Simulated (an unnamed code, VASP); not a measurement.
# Sn in two plane-wave programs, part 3 of 3

Wanted: the spread between two codes on one cell, functional and k mesh. The structure shown is the end of the unnamed-code relaxation below.

VASP 6.6.1 and the unnamed code.

So far: The structure; the unnamed code: relaxation, PBEsol; VASP: single point, PBEsol.

### Step 3. VASP: single point, PBEsol (continued)

Level of this step: PBEsol; plane waves and PAW (Sn_d) (VASP).

Numbers of over 12 decimals in the logs are rounded to 6 here.

OUTCAR, selected parts (step 3):

```text
ion  position               nearest neighbor table
   1  0.500  0.500  0.500-   2 2.87   2 2.87   2 2.87   2 2.87
   2  0.750  0.750  0.750-   1 2.87   1 2.87   1 2.87   1 2.87

  LATTYP: Found a body centered tetragonal cell.
 ALAT       =     4.8089680080
 C/A-ratio  =     1.3036408583

 Subroutine GETGRP returns: Found  4 space group operations
 (whereof  2 operations were pure point group operations)

The static configuration has the point symmetry C_1h.
 The point group associated with its full space group is C_2h.

   k-points           NKPTS =   1728   k-points in BZ     NKDIM =   1728   number of bands    NBANDS=     20

   dimension x,y,z NGX =    36 NGY =   36 NGZ =   36
   dimension x,y,z NGXF=    72 NGYF=   72 NGZF=   72

   ENCUT  =  500.0 eV  36.75 Ry    6.06 a.u.   8.43  8.43  8.77*2*pi/ulx,y,z

   NELECT =      28.0000    total number of electrons

 k-points in reciprocal lattice and weights: Points of the shifted mesh
   0.04166667  0.04166667  0.04166667       0.001
   0.04166667  0.04166667  0.12500000       0.001
   0.04166667  0.04166667  0.20833333       0.001
   0.04166667  0.04166667  0.29166667       0.001
   0.04166667  0.04166667  0.37500000       0.001
   0.04166667  0.04166667  0.45833333       0.001
   0.04166667  0.04166667  0.54166667       0.001
   0.04166667  0.04166667  0.62500000       0.001
   0.04166667  0.04166667  0.70833333       0.001
[...]
0.95833333  0.95833333  0.87500000       0.001
   0.95833333  0.95833333  0.95833333       0.001

 average (electrostatic) potential at core
       1-101.8582       2-101.8582

 E-fermi :   4.9007

 k-point     1 :       0.0417    0.0417    0.0417
  band No.  band energies     occupation
    ...
     10     -16.2621      2.00000
     11      -5.3356      2.00000
     12       3.5401      2.00000
     13       4.7783      2.00000
     14       4.8926      1.55239
     15       5.2893      0.00000
     16       6.8655      0.00000
     17       7.2014      0.00000
     18       7.2234      0.00000
     19       9.8074      0.00000
    ...

 k-point     2 :       0.0417    0.0417    0.1250
  band No.  band energies     occupation
    ...
     10     -16.2579      2.00000
     11      -5.2544      2.00000
     12       2.7984      2.00000
     13       4.6972      2.00000
     14       4.8364      2.00000
     15       5.3486      0.00000
     16       7.2888      0.00000
     17       7.3034      0.00000
     18       7.4315      0.00000
     19      10.2357      0.00000
    ...

 k-point     3 :       0.0417    0.0417    0.2083
  band No.  band energies     occupation
    ...
     10     -16.2494      2.00000
     11      -5.0497      2.00000
     12       1.7433      2.00000
     13       4.4226      2.00000
     14       4.4501      2.00000
     15       5.3813      0.00000
     16       7.5735      0.00000
     17       7.7530      0.00000
     18       8.1979      0.00000
     19      10.8844      0.00000
    ...

  Total       -0.9958473     -0.9958473     -0.0259441     -0.0011932     -0.0145209     -0.0145209
  in kB      -22.0099820    -22.0099820     -0.5734098     -0.0263708     -0.3209380     -0.3209369
  external PRESSURE =     -14.8644580 kB  Pullay stress =       0.0000000 kB

  energy-cutoff  :      500.00
  volume of cell :       72.49
      direct lattice vectors                 reciprocal lattice vectors
     0.000000000  3.400453889  3.134583591    -0.147039194  0.147039194  0.159510820
     3.400453889  0.000000000  3.134583591     0.147039194 -0.147039194  0.159510820
     3.400453889  3.400453889  0.000000000     0.147039194  0.147039194 -0.159510820

 POSITION                                       TOTAL-FORCE (eV/Angst)
 -----------------------------------------------------------------------------------
      3.40006      3.40006      3.13455        -0.000166     -0.000166     -0.000074
      5.10108      5.10108      4.70191         0.000166      0.000166      0.000074
 -----------------------------------------------------------------------------------
    total drift:                                0.000000      0.000000     -0.000000

  FREE ENERGIE OF THE ION-ELECTRON SYSTEM (eV)
  ---------------------------------------------------
  free  energy   TOTEN  =        -8.4261216543 eV

  energy  without entropy=       -8.4260893079  energy(sigma->0) =       -8.42610548

 total charge
# of ion       s       p       d       tot
------------------------------------------
    1        1.174   1.147   9.964  12.284
    2        1.174   1.147   9.964  12.284
--------------------------------------------------
tot          2.347   2.293  19.927  24.567

[... 3 further parts left out ...]
```

The run ends at a pressure of -1.49 GPa, with forces up to 2.5e-4 eV/Å.

### Step 4. Differences

Known differences besides the potentials themselves: the cutoff is 420 eV in the unnamed code and 500 eV in VASP; the unnamed code makes its cores anew for this functional, VASP keeps those of its PBE data sets; the unnamed code's pressure holds a Pulay correction, VASP's none. Total energies have different zeros and are not compared.

The two programs side by side:

| quantity | unnamed code | VASP | difference |
| --- | --- | --- | --- |
| pressure (GPa) | -1.43 | -1.49 | +0.06 |

### Step 5. Outcome

| Item | Value |
| --- | --- |
| difference in pressure (single point, PBEsol) | 0.060 GPa |

What this shows: The difference in pressure is 0.060 GPa (single point, PBEsol), within the 1 GPa picked in this series as the mark of a large difference. How closely two codes agree says nothing of how well the functional describes the real material.

Measured cost of the runs behind these results (PBEsol, Sn, 2 atoms, k-mesh 12×12×12), on shared hosts:

| program | run | cutoff | hardware | wall time |
| --- | --- | --- | --- | --- |
| VASP | SCF | 500 eV | 2 MPI ranks of Intel Xeon Platinum 8488C (Sapphire Rapids) | not given |
| unnamed code | cell relaxation | 420 eV | 4 threads of Intel Xeon Platinum 8581C at 2.30GHz (Emerald Rapids) | 21 s |

[Lines on the potential files, build, host, timing and source positions are cut from VASP's logs without a mark.]

[Logs are printed without paths, hosts, clocks, repeated set-up lines and the standing remarks that a program may print on its own settings, such as how far it seeks lower states.]

[Hosts, paths, dates, database ids (printed as entryN), source tags and the programs' standing remarks are cut or masked in the printed files.]

[VASP runs that did not converge can be left out without a line of their own.]
